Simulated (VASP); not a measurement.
# Native point defects of TlS, part 4 of 6

Wanted: a map of the native defects of TlS, all in one supercell and at one level. The start is a cell from a database of measured crystal structures.

VASP 6.6.1, plane waves and PAW; the level of theory is named at each step.

So far. Step 5 (Reference Tl): The run ended after 6 ionic steps, 0.010 eV below its first step, once forces and stress met EDIFFG = -0.02. Step 5 (Reference Tl): Energy at zero smearing: -5.27739 eV.

The database entry behind the starting cell is an old determination (1949), so it need not match the best structure at ambient conditions.

**6. The defect cell, 31 atoms, defect Tl vacancy**

This step: PBEsol; plane waves and PAW (Tl, S) (VASP 6.6.1).

System of this step: Tl15S16. The cell holds 31 atoms: 15 Tl and 16 S. Its edges and angles: a = 7.684 Å, b = 7.684 Å, c = 13.730 Å, α = 90.0°, β = 90.0°, γ = 90.0°. It derives from TlS. Nearest the centre at fractional (0.000, 0.000, 0.375): S16 at 3.30 Å, S30 at 3.30 Å, S25 at 3.30 Å, S20 at 3.30 Å, S18 at 3.30 Å, S22 at 3.30 Å, S29 at 3.30 Å, S26 at 3.30 Å.

The host is treated as a metal, since its gap is under 0.3 eV or closed. The run keeps 8 symmetry operations, which cuts the number of k-points but bars distortions that break them. The atoms relax at the host's fixed cell.

Input file INCAR:

```
SYSTEM = Tl15S16
PREC = Normal
ENCUT = 300
EDIFF = 1E-05
NELM = 120
ISMEAR = 1
SIGMA = 0.2
LREAL = Auto
ALGO = Fast
GGA = PS
LORBIT = 11
LWAVE = False
LCHARG = .TRUE.
KPAR = 4
NCORE = 2
IBRION = 2
NSW = 50
ISIF = 2
EDIFFG = -0.03
POTIM = 0.4
MAXMIX = 40
ISYM = 2
```

Input file POSCAR:

```
Tl15S16
1.0
    7.6839636396      0.0000000000      0.0000000000
    0.0000000000      7.6839636396      0.0000000000
    0.0000000000      0.0000000000     13.7301027604
Tl S
15 16
Direct
    0.0000000000      0.0000000000      0.8750000000
    0.5000000000      0.5000000000      0.6250000000
    0.5000000000      0.5000000000      0.1250000000
    0.0000000000      0.0000000000      0.1250000000
    0.0000000000      0.0000000000      0.6250000000
    0.5000000000      0.5000000000      0.3750000000
    0.5000000000      0.5000000000      0.8750000000
    0.5000000000      0.0000000000      0.1250000000
    0.5000000000      0.0000000000      0.6250000000
    0.0000000000      0.5000000000      0.3750000000
    0.0000000000      0.5000000000      0.8750000000
    0.0000000000      0.5000000000      0.1250000000
    0.0000000000      0.5000000000      0.6250000000
    0.5000000000      0.0000000000      0.3750000000
    0.5000000000      0.0000000000      0.8750000000
    0.1815557600      0.3184442400      0.2500000000
    0.1815557600      0.3184442400      0.7500000000
    0.6815557600      0.8184442400      0.5000000000
    0.6815557600      0.8184442400      0.0000000000
    0.3184442400      0.8184442400      0.2500000000
    0.3184442400      0.8184442400      0.7500000000
    0.8184442400      0.3184442400      0.5000000000
    0.8184442400      0.3184442400      0.0000000000
    0.3184442400      0.1815557600      0.0000000000
    0.3184442400      0.1815557600      0.5000000000
    0.8184442400      0.6815557600      0.2500000000
    0.8184442400      0.6815557600      0.7500000000
    0.1815557600      0.6815557600      0.0000000000
    0.1815557600      0.6815557600      0.5000000000
    0.6815557600      0.1815557600      0.2500000000
    0.6815557600      0.1815557600      0.7500000000
```

Input file KPOINTS:

```
Automatic mesh
0
Monkhorst-Pack
3 3 2
0 0 0
```

PAW data sets: Tl and S (PBE family, release 64).

Started as:

```bash
$ mpirun -np 8 vasp_std
```

Output:

```text
[banner, memory and clock lines left out]
running    8 mpi-ranks, on    1 nodes
 distrk:  each k-point on    2 cores,    4 groups
 distr:  one band on    2 cores,    1 groups

 POSCAR found type information on POSCAR TlS
 POSCAR found :  2 types and      31 ions
 [... a notice as in an earlier step ...]

 LDA part: xc-table for (Slater+PW92), standard interpolation
 POSCAR, INCAR and KPOINTS ok, starting setup
 FFT: planning ... GRIDC
 FFT: planning ... GRID_SOFT
 FFT: planning ... GRID
 WAVECAR not read
 entering main loop
       N       E                     dE             d eps       ncg     rms          rms(c)
DAV:   1     0.104620599483E+04    0.10462E+04   -0.31622E+04   516   0.837E+02
DAV:   2     0.596867585763E+02   -0.98652E+03   -0.95976E+03   640   0.198E+02
DAV:   3    -0.112983262380E+03   -0.17267E+03   -0.17044E+03   752   0.984E+01
DAV:   4    -0.118388213196E+03   -0.54050E+01   -0.53414E+01   672   0.203E+01
DAV:   5    -0.118644865465E+03   -0.25665E+00   -0.25637E+00   752   0.410E+00    0.155E+01
RMM:   6    -0.114048259421E+03    0.45966E+01   -0.89295E+00   569   0.571E+00    0.957E+00
RMM:   7    -0.113918179365E+03    0.13008E+00   -0.86676E+00   574   0.504E+00    0.432E+00
RMM:   8    -0.113740035610E+03    0.17814E+00   -0.20351E+00   521   0.327E+00    0.671E-01
RMM:   9    -0.113735441717E+03    0.45939E-02   -0.33182E-01   568   0.159E+00    0.471E-01
RMM:  10    -0.113740328873E+03   -0.48872E-02   -0.12230E-01   588   0.746E-01    0.348E-01
RMM:  11    -0.113742971160E+03   -0.26423E-02   -0.21578E-02   707   0.317E-01    0.532E-01
RMM:  12    -0.113743371962E+03   -0.40080E-03   -0.25453E-03   609   0.106E-01    0.453E-01
RMM:  13    -0.113741747456E+03    0.16245E-02   -0.37934E-03   533   0.133E-01    0.161E-01
RMM:  14    -0.113741853269E+03   -0.10581E-03   -0.12428E-03   682   0.724E-02    0.153E-01
RMM:  15    -0.113741855715E+03   -0.24457E-05   -0.16317E-04   563   0.260E-02    0.134E-01
RMM:  16    -0.113741857344E+03   -0.16292E-05   -0.19532E-05   321   0.122E-02
   1 F= -.11374186E+03 E0= -.11373373E+03  d E =-.113742E+03
 curvature:   0.00 expect dE= 0.000E+00 dE for cont linesearch  0.000E+00
 trial: gam= 0.00000 g(F)=  0.520E-01 g(S)=  0.000E+00 ort = 0.000E+00 (trialstep = 0.100E+01)
 search vector abs. value=  0.520E-01
 bond charge predicted
       N       E                     dE             d eps       ncg     rms          rms(c)
DAV:   1    -0.113775077381E+03   -0.33222E-01   -0.91831E-01   576   0.244E+00    0.617E-01
RMM:   2    -0.113780512530E+03   -0.54351E-02   -0.75351E-02   522   0.919E-01    0.488E-01
RMM:   3    -0.113798246777E+03   -0.17734E-01   -0.88100E-02   626   0.668E-01    0.110E+00
RMM:   4    -0.113799544542E+03   -0.12978E-02   -0.13966E-02   664   0.271E-01    0.115E+00
RMM:   5    -0.113799805878E+03   -0.26134E-03   -0.15708E-03   677   0.854E-02    0.118E+00
RMM:   6    -0.113798800887E+03    0.10050E-02   -0.46502E-04   529   0.589E-02    0.128E+00
RMM:   7    -0.113799020789E+03   -0.21990E-03   -0.32816E-04   595   0.428E-02    0.130E+00
RMM:   8    -0.113812324355E+03   -0.13304E-01   -0.13666E-02   942   0.206E-01    0.165E+00
RMM:   9    -0.113830791770E+03   -0.18467E-01   -0.12255E-02   942   0.191E-01    0.199E+00
RMM:  10    -0.113846629858E+03   -0.15838E-01   -0.60977E-03   925   0.132E-01    0.230E+00
RMM:  11    -0.113852561263E+03   -0.59314E-02   -0.85184E-04   685   0.522E-02    0.242E+00
RMM:  12    -0.113854618321E+03   -0.20571E-02   -0.22736E-04   625   0.284E-02    0.244E+00
RMM:  13    -0.113849535660E+03    0.50827E-02   -0.38348E-04   635   0.370E-02    0.239E+00
RMM:  14    -0.113796281508E+03    0.53254E-01   -0.96660E-02   942   0.538E-01    0.146E+00
RMM:  15    -0.113788107401E+03    0.81741E-02   -0.12249E-02   942   0.183E-01    0.107E+00
RMM:  16    -0.113784332960E+03    0.37744E-02   -0.49187E-03   942   0.118E-01    0.875E-01
RMM:  17    -0.113782604054E+03    0.17289E-02   -0.32003E-03   923   0.951E-02    0.781E-01
RMM:  18    -0.113782453215E+03    0.15084E-03   -0.13931E-04   569   0.215E-02    0.747E-01
RMM:  19    -0.113782388970E+03    0.64245E-04   -0.74744E-05   482   0.186E-02    0.690E-01
RMM:  20    -0.113782379994E+03    0.89763E-05   -0.54304E-05   419   0.163E-02
   2 F= -.11378238E+03 E0= -.11377393E+03  d E =-.405226E-01
[... from here on, the cycles between the ionic steps are left out ...]
   3 F= -.11379944E+03 E0= -.11379068E+03  d E =-.575860E-01
   4 F= -.11379983E+03 E0= -.11379101E+03  d E =-.579718E-01
   5 F= -.11382723E+03 E0= -.11381821E+03  d E =-.274038E-01
   6 F= -.11388248E+03 E0= -.11387292E+03  d E =-.826519E-01
   7 F= -.11387878E+03 E0= -.11386849E+03  d E =-.789464E-01
   8 F= -.11390006E+03 E0= -.11389009E+03  d E =-.100232E+00
   9 F= -.11393541E+03 E0= -.11392518E+03  d E =-.353473E-01
  10 F= -.11395815E+03 E0= -.11394758E+03  d E =-.580929E-01
  11 F= -.11395822E+03 E0= -.11394763E+03  d E =-.581589E-01
  12 F= -.11396528E+03 E0= -.11395481E+03  d E =-.705882E-02
  13 F= -.11396747E+03 E0= -.11395712E+03  d E =-.925047E-02
  14 F= -.11397000E+03 E0= -.11395976E+03  d E =-.253334E-02
  15 F= -.11397002E+03 E0= -.11395977E+03  d E =-.255038E-02
 curvature:  -3.14 expect dE=-0.305E-02 dE for cont linesearch -0.298E-05
 trial: gam= 0.68588 g(F)=  0.971E-03 g(S)=  0.000E+00 ort = 0.473E-04 (trialstep = 0.398E+01)
 search vector abs. value=  0.214E-02
 bond charge predicted
       N       E                     dE             d eps       ncg     rms          rms(c)
DAV:   1    -0.113965049749E+03    0.49654E-02   -0.65222E-01   516   0.203E+00    0.483E-01
RMM:   2    -0.113972527533E+03   -0.74778E-02   -0.64848E-02   562   0.802E-01    0.479E-01
RMM:   3    -0.113971734949E+03    0.79258E-03   -0.19110E-02   643   0.389E-01    0.214E-01
RMM:   4    -0.113971191697E+03    0.54325E-03   -0.27760E-03   563   0.138E-01    0.115E-01
RMM:   5    -0.113971411114E+03   -0.21942E-03   -0.41589E-03   543   0.136E-01    0.135E-01
RMM:   6    -0.113971358473E+03    0.52641E-04   -0.70749E-04   661   0.786E-02    0.128E-01
RMM:   7    -0.113971197840E+03    0.16063E-03   -0.12180E-04   517   0.280E-02    0.106E-01
RMM:   8    -0.113971125630E+03    0.72210E-04   -0.16547E-04   528   0.275E-02    0.759E-02
RMM:   9    -0.113971104452E+03    0.21178E-04   -0.12769E-04   509   0.244E-02    0.633E-02
RMM:  10    -0.113971099464E+03    0.49885E-05   -0.22047E-05   306   0.141E-02
  16 F= -.11397110E+03 E0= -.11396108E+03  d E =-.107866E-02
 trial-energy change:   -0.001079  1 .order   -0.001064   -0.003993    0.001865
 step:   2.7118(harm=  2.7118)  dis= 0.01092  next Energy=  -113.971382 (dE=-0.136E-02)
 reached required accuracy - stopping structural energy minimisation
```

It took 2.9 min on 8 MPI ranks of AMD EPYC 7R43, shared host; peak memory 1.7 GiB.

OUTCAR, selected parts (step 6):

```text
   k-points           NKPTS =      3   k-points in BZ     NKDIM =      3   number of bands    NBANDS=     86

   NELECT =     141.0000    total number of electrons

 E-fermi :   2.9870

 k-point     1 :       0.0000    0.0000    0.2500
  band No.  band energies     occupation
    ...
     66       2.3014      2.00001
     67       2.3272      2.00003
     68       2.3527      2.00007
     69       2.3740      2.00013
     70       3.0027      0.86772
     71       3.5083     -0.00142
     72       4.0829     -0.00000
     73       4.1791     -0.00000
     74       4.3792     -0.00000
     75       4.4853     -0.00000
    ...

  Total       -4.1625546     -4.1625546     -3.5752710      0.0000000     -0.0000000      0.0000000
  in kB       -8.2267091     -8.2267091     -7.0660247      0.0000000     -0.0000000      0.0000000
  external PRESSURE =      -7.8398143 kB  Pullay stress =       0.0000000 kB

 POSITION                                       TOTAL-FORCE (eV/Angst)
 -----------------------------------------------------------------------------------
      0.00000      0.00000     12.01384        -0.000000      0.000000     -0.000000
      3.84198      3.84198      8.59767        -0.000000      0.000000     -0.002240
      3.84198      3.84198      1.69991        -0.000000      0.000000      0.002240
      0.00000      0.00000      2.16689        -0.000000      0.000000     -0.008452
      0.00000      0.00000      8.13069        -0.000000      0.000000      0.008452
      3.84198      3.84198      5.14879        -0.000000      0.000000     -0.000000
      3.84198      3.84198     12.01384        -0.000000      0.000000     -0.000000
      3.84198      0.00000      1.69945        -0.000000      0.000000      0.023903
      3.84198      0.00000      8.59813        -0.000000      0.000000     -0.023903
      0.00000      3.84198      5.14879        -0.000000      0.000000     -0.000000
      0.00000      3.84198     12.01384        -0.000000      0.000000     -0.000000
      0.00000      3.84198      1.69945        -0.000000      0.000000      0.023903
      0.00000      3.84198      8.59813        -0.000000      0.000000     -0.023903
      3.84198      0.00000      5.14879        -0.000000      0.000000     -0.000000
      3.84198      0.00000     12.01384        -0.000000      0.000000     -0.000000
      1.43631      2.49844      3.41306        -0.013909      0.019777      0.008476
      1.39828      2.43917     10.30664         0.001494      0.000102      0.010360
      5.18553      6.24765      6.88451        -0.019777      0.013909     -0.008476
      5.24479      6.28568     13.72104        -0.000102     -0.001494     -0.010360
      2.49844      6.24765      3.41306         0.019777      0.013909      0.008476
      2.43917      6.28568     10.30664         0.000102     -0.001494      0.010360
      6.24765      2.49844      6.88451         0.013909      0.019777     -0.008476
      6.28568      2.43917     13.72104        -0.001494      0.000102     -0.010360
      2.43917      1.39828     13.72104         0.000102      0.001494     -0.010360
[...]
-----------------------------------------------------------------------------------
    total drift:                                0.000000     -0.000000      0.000000

  FREE ENERGIE OF THE ION-ELECTRON SYSTEM (eV)
  ---------------------------------------------------
  free  energy   TOTEN  =      -113.9710994637 eV

  energy  without entropy=     -113.9410281013  energy(sigma->0) =     -113.96107568

[... 6 parts as in an earlier step ...]

[... 8 further parts left out ...]
```

This run has no spin polarisation. Its electron count is odd, so without a moment it is a metal by construction. The run keeps the 8 symmetry operations of its start, so it cannot find a distortion of lower symmetry.

Relaxation path:

| step | energy less that of the first step (eV) | largest force (eV/Å) |
| --- | --- | --- |
| 1 | 0.0000 | 0.4591 |
| 2 | -0.0405 | 0.4124 |
| 3 | -0.0576 | 0.3649 |
| 4 | -0.0580 | 0.3547 |
| 5 | -0.0854 | 0.3246 |
| 6 | -0.1406 | 0.2381 |
| 7 | -0.1369 | 0.2897 |
| 8 | -0.1582 | 0.1871 |
| 9 | -0.1936 | 0.1200 |
| 10 | -0.2163 | 0.0999 |
| 11 | -0.2164 | 0.1002 |
| 12 | -0.2234 | 0.0743 |
| 13 | -0.2256 | 0.0550 |
| 14 | -0.2281 | 0.0580 |
| 15 | -0.2282 | 0.0470 |
| 16 | -0.2292 | 0.0256 |

The atoms that moved most (Å):

| atom | dx | dy | dz | length |
| --- | --- | --- | --- | --- |
| Tl4 | 0.000 | 0.000 | 0.451 | 0.451 |
| Tl5 | 0.000 | 0.000 | -0.451 | 0.451 |
| S20 | 0.052 | -0.041 | -0.019 | 0.069 |
| S22 | -0.041 | 0.052 | 0.019 | 0.069 |
| S16 | 0.041 | 0.052 | -0.019 | 0.069 |
| S25 | 0.052 | 0.041 | 0.019 | 0.069 |
| S26 | -0.041 | -0.052 | -0.019 | 0.069 |
| S18 | -0.052 | -0.041 | 0.019 | 0.069 |

The relaxed structure:

```xyz
31
Lattice="7.6840 0.0000 0.0000 0.0000 7.6840 0.0000 0.0000 0.0000 13.7301" Properties=species:S:1:pos:R:3 pbc="T T T"
Tl    0.0000    0.0000   12.0138
Tl    3.8420    3.8420    8.5977
Tl    3.8420    3.8420    1.6999
Tl    0.0000    0.0000    2.1669
Tl    0.0000    0.0000    8.1307
Tl    3.8420    3.8420    5.1488
Tl    3.8420    3.8420   12.0138
Tl    3.8420    0.0000    1.6994
Tl    3.8420    0.0000    8.5981
Tl    0.0000    3.8420    5.1488
Tl    0.0000    3.8420   12.0138
Tl    0.0000    3.8420    1.6994
Tl    0.0000    3.8420    8.5981
Tl    3.8420    0.0000    5.1488
Tl    3.8420    0.0000   12.0138
S     1.4363    2.4984    3.4131
S     1.3983    2.4392   10.3066
S     5.1855    6.2477    6.8845
S     5.2448    6.2857   -0.0091
S     2.4984    6.2477    3.4131
S     2.4392    6.2857   10.3066
S     6.2477    2.4984    6.8845
S     6.2857    2.4392   -0.0091
S     2.4392    1.3983   -0.0091
S     2.4984    1.4363    6.8845
S     6.2477    5.1855    3.4131
S     6.2857    5.2448   10.3066
S     1.3983    5.2448   -0.0091
S     1.4363    5.1855    6.8845
S     5.1855    1.4363    3.4131
S     5.2448    1.3983   10.3066
```

Numbers from this step:

```
electronic cycles       : 171
electrons               : 141
free energy (TOTEN)     : -113.9711 eV
energy at zero smearing : -113.9611 eV
Fermi energy            : 2.987 eV
```

Valence density in the ac plane at fractional y = 0.000, through the centre, with atoms of Tl within 0.45 Å of it. It is the smooth field of the valence electrons, not physical close to the nuclei.

Values in e/Å³, 13 rows by 16 columns, each cell a mean:
```
0.12 0.11 0.08 0.07 0.09 0.13 0.15 0.14 0.13 0.15 0.14 0.11 0.07 0.07 0.10 0.12
0.09 0.14 0.13 0.06 0.06 0.11 0.14 0.07 0.04 0.12 0.13 0.07 0.05 0.10 0.15 0.11
0.12 0.11 0.08 0.07 0.09 0.13 0.15 0.14 0.13 0.15 0.14 0.10 0.07 0.07 0.10 0.12
0.05 0.05 0.04 0.06 0.10 0.14 0.14 0.13 0.13 0.14 0.14 0.12 0.08 0.05 0.04 0.05
0.13 0.14 0.10 0.05 0.06 0.11 0.14 0.08 0.05 0.13 0.13 0.07 0.05 0.07 0.13 0.14
0.10 0.14 0.13 0.07 0.07 0.11 0.15 0.13 0.11 0.15 0.13 0.08 0.07 0.10 0.15 0.12
0.08 0.07 0.05 0.06 0.10 0.13 0.13 0.12 0.12 0.13 0.13 0.11 0.07 0.05 0.06 0.07
0.01 0.01 0.01 0.02 0.05 0.10 0.15 0.11 0.09 0.14 0.13 0.07 0.03 0.01 0.01 0.01
0.00 0.01 0.01 0.02 0.05 0.10 0.15 0.10 0.08 0.14 0.13 0.06 0.03 0.01 0.01 0.00
0.07 0.06 0.05 0.06 0.09 0.13 0.13 0.12 0.12 0.13 0.13 0.11 0.07 0.05 0.05 0.07
0.11 0.14 0.12 0.07 0.07 0.11 0.15 0.13 0.12 0.15 0.13 0.09 0.07 0.10 0.15 0.12
0.13 0.15 0.10 0.05 0.05 0.10 0.14 0.07 0.05 0.13 0.13 0.07 0.05 0.08 0.14 0.14
0.06 0.05 0.04 0.06 0.10 0.13 0.14 0.13 0.13 0.14 0.14 0.12 0.08 0.05 0.04 0.05
```
Columns run along a (7.7 Å), rows up along c (13.7 Å). Atoms in or near the plane, at fractional coordinates: Tl at (0.00, 0.87), Tl at (0.00, 0.16), Tl at (0.00, 0.59), Tl at (0.50, 0.12), Tl at (0.50, 0.63), Tl at (0.50, 0.37), Tl at (0.50, 0.87).

The run ended after 16 ionic steps, 0.229 eV below its first step, once the forces on the free atoms met EDIFFG = -0.03.

The 10 first neighbours (S and Tl) lie 3.33 Å from the site on average (3.30 to 3.43) in the perfect crystal and 3.29 Å on average after the relaxation (-1.1 %, spread from 2.98 to 3.36 Å).

**7. This defect's formation energies, 31 atoms, defect vacancy, element Tl**

This step: point defect, PBEsol; plane waves and PAW (VASP 6.6.1).

No new run; the numbers come from the runs before.

This step gave:

```
formation energy of the neutral defect : 1.302 eV
host formation enthalpy                : -0.1894 eV/atom
```

Formation energy:

| formation energy (eV) | largest move (Å) |
| --- | --- |
| 1.302 | 0.4506 |

E_f is E(defect cell) less E(perfect cell), corrected for the atoms exchanged with their references.

References, in eV an atom: S -4.351 (S8 molecule) and Tl -2.639 (crystal P6_3/mmc). They were run at the supercell's cutoff and functional, without U, and count both elements from their own phases.

The formation energy is 1.302 eV, and the largest move of an atom 0.45 Å.

(Part 4 of 6 ends here.)

[Lines on the potential files, build, host, timing and source positions are cut from VASP's logs without a mark.]

[Logs are printed without paths, hosts, clocks, repeated set-up lines and the standing remarks that a program may print on its own settings, such as how far it seeks lower states.]

[Hosts, paths, dates, database ids (printed as entryN), source tags and the programs' standing remarks are cut or masked in the printed files.]

[In band tables of VASP the shares of atoms and orbitals are scaled to a sum of 1 inside the atoms' spheres.]

[Runs that stopped without an error message from VASP are left out.]
